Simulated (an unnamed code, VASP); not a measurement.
# SnS: VASP beside the unnamed code

Wanted: the spread between two codes on one cell, functional and k mesh. Of the first pair: The structure shown is the start of the unnamed-code relaxation below; VASP solves that cell, so the two are compared at the walk's first step.

Program: the unnamed code. Level of theory: plane waves, with VASP 6.6.1 beside it; PBEsol with D3(BJ). Results are calculated unless marked as measured.

**1. The starting structure**

The structure is orthorhombic, space group Pnma (No. 62). The conventional cell has a = 10.696 Å, b = 3.898 Å, c = 3.996 Å, α = 90.00°, β = 90.00°, γ = 90.00°. S has 6 Sn at 2.57 to 3.21 Å nearest. Nearest to Sn lie 6 S at 2.57 to 3.21 Å and 2 Sn at 3.23 Å. Farther neighbours and most contacts between anions are not listed.

Structure file:

```cif
data_structure
_symmetry_space_group_name_H-M 'P 1'
_symmetry_Int_Tables_number 1
_cell_length_a 10.6962
_cell_length_b 3.8985
_cell_length_c 3.9959
_cell_angle_alpha 90.000
_cell_angle_beta 90.000
_cell_angle_gamma 90.000
_cell_volume 166.62
loop_
_atom_site_label
_atom_site_type_symbol
_atom_site_fract_x
_atom_site_fract_y
_atom_site_fract_z
_atom_site_occupancy
S1 S 0.85663 0.25000 0.47820 1
S2 S 0.64337 0.75000 0.97820 1
S3 S 0.35663 0.25000 0.02180 1
S4 S 0.14337 0.75000 0.52180 1
Sn5 Sn 0.11681 0.25000 0.07646 1
Sn6 Sn 0.38319 0.75000 0.57646 1
Sn7 Sn 0.61681 0.25000 0.42354 1
Sn8 Sn 0.88319 0.75000 0.92354 1
```

**2. The unnamed code: relaxation, PBEsol with D3(BJ)**

The unnamed code runs on its PAW soft_1 files.

The two programs are compared at the cell with which this relaxation starts, whose forces are those of its first step.

File input.yaml:

```yaml
crystal:
  lattice:
    - [10.6961683652, 0.0, 0.0]
    - [0.0, 3.8984757103, 0.0]
    - [0.0, 0.0, 3.995874088]
  atoms:
    - { symbol: S, position: [0.8566293367, 0.25, 0.4781997918] }
    - { symbol: S, position: [0.6433706633, 0.75, 0.9781997918] }
    - { symbol: S, position: [0.3566293367, 0.25, 0.0218002082] }
    - { symbol: S, position: [0.1433706633, 0.75, 0.5218002082] }
    - { symbol: Sn, position: [0.1168123127, 0.25, 0.0764611173] }
    - { symbol: Sn, position: [0.3831876873, 0.75, 0.5764611173] }
    - { symbol: Sn, position: [0.6168123127, 0.25, 0.4235388827] }
    - { symbol: Sn, position: [0.8831876873, 0.75, 0.9235388827] }
kpoints:
  mp_grid: { grid: [4, 8, 8] }
hamiltonian:
  xc: pbesol
  dispersion: d3bj
  pseudopotentials: { kind: paw, paw: { folder: soft_1 }, xc_functional: pbe }
scf:
  occupations: { method: gaussian, width: 0.02 }
output:
  forces: true
  stress: true
  eigenvalues: true
relax:
  adjacent_minimum: "off"
  f_tol: 0.001
  max_steps: 60
  cell: { stress_tol: 0.01, fix: [volume] }
```

Started as:

```sh
$ dft run input.yaml --threads 4 --pin off --max-ram 16384MiB --backend cpu --events-out ev --progress --plain --runs-dir out
```

Numbers of over 12 decimals in the logs are rounded to 6 here.

The log of the run:

```text
Engine: dft, x86_64-unknown-linux-gnu
Pseudopotentials: kind: paw
Pseudopotential: S, paw, valence charge 6, recommended cutoff 420 eV (normal), soft_1/S.paw
Pseudopotential: Sn, paw, valence charge 14, recommended cutoff 420 eV (normal), soft_1/Sn.paw
Functional definition: PBEsol
  exchange = pbesol_x
  correlation = pbesol_c
Crystal: 8 atoms, lattice volume = 166.623 Å³
Basis set: ecut = 420 eV, 3279 PW (Γ), exchange–correlation on 144×54×54 points (8 copies of the dense FFT grid, shifted against one another)
Bands: 48, of which v1, the nominal top of the filled ones, is band 40 counted from 1 (39 counted from 0)
Symmetry: 8 space group operations
Space group: Pnma (ITA 62), of the structure as read, at distance tolerance 5.5e-5 Å
k-points: 75 of 256
Non-local potential: S, projectors of the file, l = 0: 2, l = 1: 2, l = 2: 1
Non-local potential: Sn, projectors of the file, l = 0: 2, l = 1: 2, l = 2: 2, l = 3: 1
PAW form: soft (Blöchl's): semilocal exchange-correlation on the pseudo side does not see the compensation charge
PAW frozen core: S, regenerated for the run's functional, and the local potential with it (the file was generated under x = pbe(κ = 0.804, μ = 0.219515), c = pbe(β = 0.066725))
PAW frozen core: Sn, regenerated for the run's functional, and the local potential with it (the file was generated under x = pbe(κ = 0.804, μ = 0.219515), c = pbe(β = 0.066725))
PAW one-centre angular grid: S, 110 points (default); XC on 64 Gauss nodes
PAW one-centre angular grid: Sn, 590 points (default); XC on 64 Gauss nodes
Initial density: superposition of atomic densities (chi_scale 0.1, normalization cell, long waves kept (reshape's long-wave potential 0.01 eV rms))
Initial wavefunctions: pseudopotential atomic-orbital guess
Functional: x = pbesol(κ = 0.804, μ = 0.123457), c = pbesol(β = 0.046)
SCF iter   1: F=—  HF=-27345.599198 eV  |F-HF|=—  |Δ(HF+E_count)|=         —  Δρ=2.23e-2  dr2=9.93e-1  ethr=3.10e-3  ⟨swp⟩=8.1  Hψ=15545  notcnv=0
preconditioner: auto → Resta (q_TF=auto, 2.414 Å⁻¹)  ε∞=3.4  [insulator: Δε(μ)=0.159 eV  Ē_g=16.621 eV  σ=0.020 eV  W_gap=1.00  n_scr=48 (ndim 8)  ℏωp=25.7 eV  f_vac=0.000  D(μ)=0.00/eV (n_scr^D=0)  ε∞_Penn≈3.4]
SCF iter   2: F=—  HF=-27345.390830 eV  |F-HF|=—  |Δ(HF+E_count)|=   2.08e-1  Δρ=1.16e-2  dr2=2.09e-1  ethr=1.24e-3  ⟨swp⟩=3.5  Hψ=7641  notcnv=0  defer=214
SCF iter   3: F=—  HF=-27345.357162 eV  |F-HF|=—  |Δ(HF+E_count)|=   3.37e-2  Δρ=2.70e-3  dr2=1.06e-2  ethr=2.61e-4  ⟨swp⟩=3.2  Hψ=6544  notcnv=0  defer=214
SCF iter   4: F=—  HF=-27345.357094 eV  |F-HF|=—  |Δ(HF+E_count)|=   6.87e-5  Δρ=4.71e-4  dr2=3.78e-4  ethr=1.33e-5  ⟨swp⟩=3.0  Hψ=6774  notcnv=0  defer=214
SCF iter   5: F=—  HF=-27345.357150 eV  |F-HF|=—  |Δ(HF+E_count)|=   5.60e-5  Δρ=1.64e-4  dr2=4.70e-5  ethr=4.72e-7  ⟨swp⟩=2.0  Hψ=6386  notcnv=0  defer=214
SCF iter   6: F=—  HF=-27345.357146 eV  |F-HF|=—  |Δ(HF+E_count)|=   4.09e-6  Δρ=4.76e-5  dr2=3.74e-6  ethr=5.87e-8  ⟨swp⟩=3.0  Hψ=6573  notcnv=0  defer=214
SCF iter   7: F=-27345.357146 eV  HF=-27345.357146 eV  |F-HF|=7.84e-9  |Δ(HF+E_count)|=   8.17e-7  Δρ=6.78e-6  dr2=8.34e-8  ethr=1.25e-10  ⟨swp⟩=11.7  Hψ=19716  notcnv=0
SCF 1 converged in 7 iterations: F = -27345.357146 eV  dr2 = 8.34e-8
  greatest PAW one-centre occupation: 0.993 electrons in one spin orbital (limit 2), on the Sn atom at site 6 (counted from 0), in its partial waves of l = 2
relax step   1: F+E_penalty+E_count = -27345.35714641 eV  Δ(F+E_penalty+E_count) = +0.000e0 eV  max|allowed force component| = 9.830e-2 eV/Å  Δτ_max = 0.0000 Å  P = +4.006 GPa  Ω = 166.623 Å³  fix = [volume]  reactions: volume +4.006 GPa  (7 SCF iters, dr2 threshold 1.00e-7 eV, accepted)
[...]
relax step   6: F+E_penalty+E_count = -27345.36156848 eV  Δ(F+E_penalty+E_count) = -1.192e-4 eV  max|allowed force component| = 1.029e-3 eV/Å  Δτ_max = 0.0037 Å  P = +3.568 GPa  Ω = 166.623 Å³  energy of the carried Pulay correction = +6.851e-18 eV  fix = [volume]  reactions: volume +3.568 GPa  (4 SCF iters, dr2 threshold 3.19e-8 eV, accepted)
[...]
relax step   7: F+E_penalty+E_count = -27345.36158828 eV  Δ(F+E_penalty+E_count) = -1.981e-5 eV  max|allowed force component| = 5.557e-4 eV/Å  Δτ_max = 0.0003 Å  P = +3.568 GPa  Ω = 166.623 Å³  energy of the carried Pulay correction = +6.851e-18 eV  fix = [volume]  reactions: volume +3.568 GPa  (4 SCF iters, dr2 threshold 2.71e-9 eV, accepted)
[...]
relax step   8: F+E_penalty+E_count = -27345.36159304 eV  Δ(F+E_penalty+E_count) = -4.759e-6 eV  max|allowed force component| = 5.555e-4 eV/Å  Δτ_max = 0.0000 Å  P = +3.567 GPa  Ω = 166.623 Å³  fix = [volume]  reactions: volume +3.567 GPa  stress off target by 8.48e-3 GPa on what of the cell is left free  SCF on the basis re-selected at this cell (its energy is not comparable with the rows above)  (7 SCF iters)
basis re-selected at this cell: Δ(F+E_penalty+E_count) = -4.759e-6 eV, ΔP = -0.000 GPa vs the last step (what re-selecting the basis moved, of the pressure what is left beyond the Pulay correction that the steps carried, after the strain that the cell walked since its last selection, with what the two solves' SCF thresholds leave and, on support functions, any second-order correction that the steps lacked; it is no m [...]
SCF converged after 7 iterations
Free energy (F): -27345.361593 eV
Harris-Foulkes:  -27345.361593 eV  (|F-HF|=0.00e0)
Internal energy: -27345.361474 eV  (E = F + TS)
E sigma→0 (E₀):  -27345.361534 eV
Entropy (-TS):   -0.000119 eV (-0.015 meV/atom)
Fermi energy:    10.814751 eV
--- Per-component energies (eV) ---
  E_band       = -251.319083
  E_kinetic    = 1099.703987
  E_local      = -4423.557718  (includes V_loc(G=0)·N_el)
  E_nonlocal   = 729.172011
  E_hartree    = 2164.396695
  E_xc         = -856.784002
  E_vxc        = -659.216886  (∫ρ·V_xc dr)
  E_paw        = -19548.831938  (= ΣΔE_a)
  E_vpaw       = -1326.215036  (= ΣTr[D̂ρ^β])
  E_aug_tail   = 0.001155  (compensation charges beyond the density's cutoff)
  E_ewald      = -6507.992581
  E_disp       = -2.856238  (pairwise vdW)
  E_core_change = 1.387156  (= ΣΔE_core)
  E_smearing   = -0.000119  (= −TS)
  E_closure    = -0.000000  (closes the sum)
  Σ components = -27345.361593   (vs F -27345.361593, Δ=0.00e0)
--- Forces (eV/Å), atoms counted from 1 ---
  atom   1  S      0.00054537     0.00000000     0.00001684
  atom   2  S     -0.00054537     0.00000000     0.00001684
  atom   3  S      0.00054537     0.00000000    -0.00001684
  atom   4  S     -0.00054537     0.00000000    -0.00001684
  atom   5  Sn    -0.00055555     0.00000000    -0.00002277
  atom   6  Sn     0.00055555     0.00000000    -0.00002277
  atom   7  Sn    -0.00055555     0.00000000     0.00002277
  atom   8  Sn     0.00055555     0.00000000     0.00002277
  max |Σ_I F_I| component: 1.08e-19 eV/Å
--- Stress (GPa, compression-positive) ---
        3.575809       0.000000       0.000000
        0.000000       3.560321       0.000000
        0.000000       0.000000       3.565855
  P = ⅓ Tr σ = 3.5673 GPa (35.673 kbar)
--- Band table (eV; the first three rows and the last of 75) ---
  k-point 0: bands = [... 36 lower, 8.1769, 9.0070, 9.5388, 9.5861, 10.8044, 13.5099, 13.6606, 14.0639, ... 4 higher]
  k-point 1: bands = [... 36 lower, 8.2495, 9.4122, 9.4439, 9.6200, 10.8582, 13.1806, 13.6353, 13.8089, ... 4 higher]
  k-point 2: bands = [... 36 lower, 9.0254, 9.5024, 9.5898, 10.1977, 11.3202, 11.9344, 12.4979, 13.1262, ... 4 higher]
  k-point 74: bands = [... 36 lower, 8.4386, 8.4386, 8.4386, 8.4386, 12.8308, 12.8308, 12.8308, 12.8308, ... 4 higher]
--- Relaxed structure (7 steps of the walk, 6 accepted, 1 SCFs on fresh bases) ---
  F+E_penalty+E_count = -27345.36159304 eV   max|allowed force component| = 5.555e-4 eV/Å   (the final SCF, on the basis selected at the relaxed cell)
  cell:  # Å, volume = 166.6230 Å³
    - [10.711646, 0.0, 0.0]
    - [0.0, 3.907877, 0.0]
    - [0.0, 0.0, 3.980501]
  atoms:
    - { symbol: S, position: [0.857202, 0.25, 0.480788] }
    - { symbol: S, position: [0.642798, 0.750000, 0.980788] }
    - { symbol: S, position: [0.357202, 0.25, 0.019212] }
    - { symbol: S, position: [0.142798, 0.750000, 0.519212] }
    - { symbol: Sn, position: [0.116794, 0.25, 0.064603] }
    - { symbol: Sn, position: [0.383206, 0.750000, 0.564603] }
    - { symbol: Sn, position: [0.616794, 0.25, 0.435397] }
    - { symbol: Sn, position: [0.883206, 0.750000, 0.935397] }
```

Run time: 21 s. Hardware: 4 threads of AMD EPYC 9R45 (Zen 5), shared host; peak memory 0.86 GiB.

**3. VASP: single point, PBEsol with D3(BJ), start cell, pair 1**

The same cell, functional, mesh and smearing now go to VASP, with its own data sets.

Lines of VASP's logs that name or quote its potential files are left out.

File INCAR:

```
SYSTEM = SnS
PREC = Accurate
ENCUT = 400
EDIFF = 1E-06
NELM = 120
ISMEAR = 0
SIGMA = 0.02
LREAL = .FALSE.
ALGO = Normal
GGA = PS
IVDW = 12
NBANDS = 49
LORBIT = 11
LWAVE = .FALSE.
LCHARG = .FALSE.
ISIF = 2
LASPH = .TRUE.
GGA_COMPAT = .FALSE.
KPAR = 2
```

File POSCAR:

```
SnS
1.0
   10.6961680000      0.0000000000      0.0000000000
    0.0000000000      3.8984760000      0.0000000000
    0.0000000000      0.0000000000      3.9958740000
S Sn
4 4
Direct
    0.8566294022      0.2500000000      0.4781997631
    0.6433706913      0.7500000000      0.9781997631
    0.3566293087      0.2500000000      0.0218002369
    0.1433706913      0.7500000000      0.5218002369
    0.1168123014      0.2500000000      0.0764611196
    0.3831876986      0.7500000000      0.5764611196
    0.6168123014      0.2500000000      0.4235388804
    0.8831876986      0.7500000000      0.9235388804
```

File KPOINTS:

```
Automatic mesh
0
Gamma
4 8 8
0 0 0
```

PAW data sets: S and Sn_d (PBE family, release 64).

Started as:

```sh
$ mpirun -np 2 vasp_std
```

The log of the run:

```text
[banner, memory and clock lines left out]
running    2 mpi-ranks, on    1 nodes
 distrk:  each k-point on    1 cores,    2 groups
 distr:  one band on    1 cores,    1 groups

 POSCAR found type information on POSCAR S Sn
 POSCAR found :  2 types and       8 ions
|                                                                             |
|               ----> ADVICE to this user running VASP <----                  |
|                                                                             |
|     You enforced a specific xc type in the INCAR file but a different       |
|     [... a line on the potential file left out ...]
|     I HOPE YOU KNOW WHAT YOU ARE DOING!                                     |
|                                                                             |

 LDA part: xc-table for (Slater+PW92), standard interpolation
 POSCAR, INCAR and KPOINTS ok, starting setup
 FFT: planning ... GRIDC
 FFT: planning ... GRID_SOFT
 FFT: planning ... GRID
 WAVECAR not read
 entering main loop
       N       E                     dE             d eps       ncg     rms          rms(c)
DAV:   1     0.829426235047E+03    0.82943E+03   -0.32014E+04  7919   0.198E+03
DAV:   2     0.105867762920E+03   -0.72356E+03   -0.70023E+03  7358   0.573E+02
DAV:   3    -0.295364374531E+02   -0.13540E+03   -0.12906E+03  8748   0.201E+02
DAV:   4    -0.386043823693E+02   -0.90679E+01   -0.89110E+01  8797   0.534E+01
DAV:   5    -0.389567347934E+02   -0.35235E+00   -0.35152E+00  9055   0.106E+01    0.138E+01
DAV:   6    -0.380587769502E+02    0.89796E+00   -0.17836E+00 10230   0.778E+00    0.888E+00
DAV:   7    -0.380403500836E+02    0.18427E-01   -0.89063E-01 10522   0.405E+00    0.157E+00
DAV:   8    -0.380151639397E+02    0.25186E-01   -0.16542E-01 10004   0.257E+00    0.554E-01
DAV:   9    -0.380157200679E+02   -0.55613E-03   -0.14155E-02  8785   0.644E-01    0.150E-01
DAV:  10    -0.380157367370E+02   -0.16669E-04   -0.91833E-04 10061   0.174E-01    0.620E-02
DAV:  11    -0.380157552775E+02   -0.18541E-04   -0.14184E-04 10159   0.652E-02    0.300E-02
DAV:  12    -0.380157553162E+02   -0.38646E-07   -0.24875E-05  9680   0.278E-02    0.568E-03
DAV:  13    -0.380157555204E+02   -0.20427E-06   -0.19919E-06  6290   0.900E-03
   1 F= -.40871008E+02 E0= -.40871000E+02  d E =-.156782E-04
```

Hardware: 2 MPI ranks of Intel Xeon Platinum 8375C at 2.90GHz (Ice Lake), shared host.

(Part 1 of 2 ends here.)

[Lines on the potential files, build, host, timing and source positions are cut from VASP's logs without a mark.]

[Logs are printed without paths, hosts, clocks, repeated set-up lines and the standing remarks that a program may print on its own settings, such as how far it seeks lower states.]

[Hosts, paths, dates, database ids (printed as entryN), source tags and the programs' standing remarks are cut or masked in the printed files.]

[VASP runs that did not converge can be left out without a line of their own.]
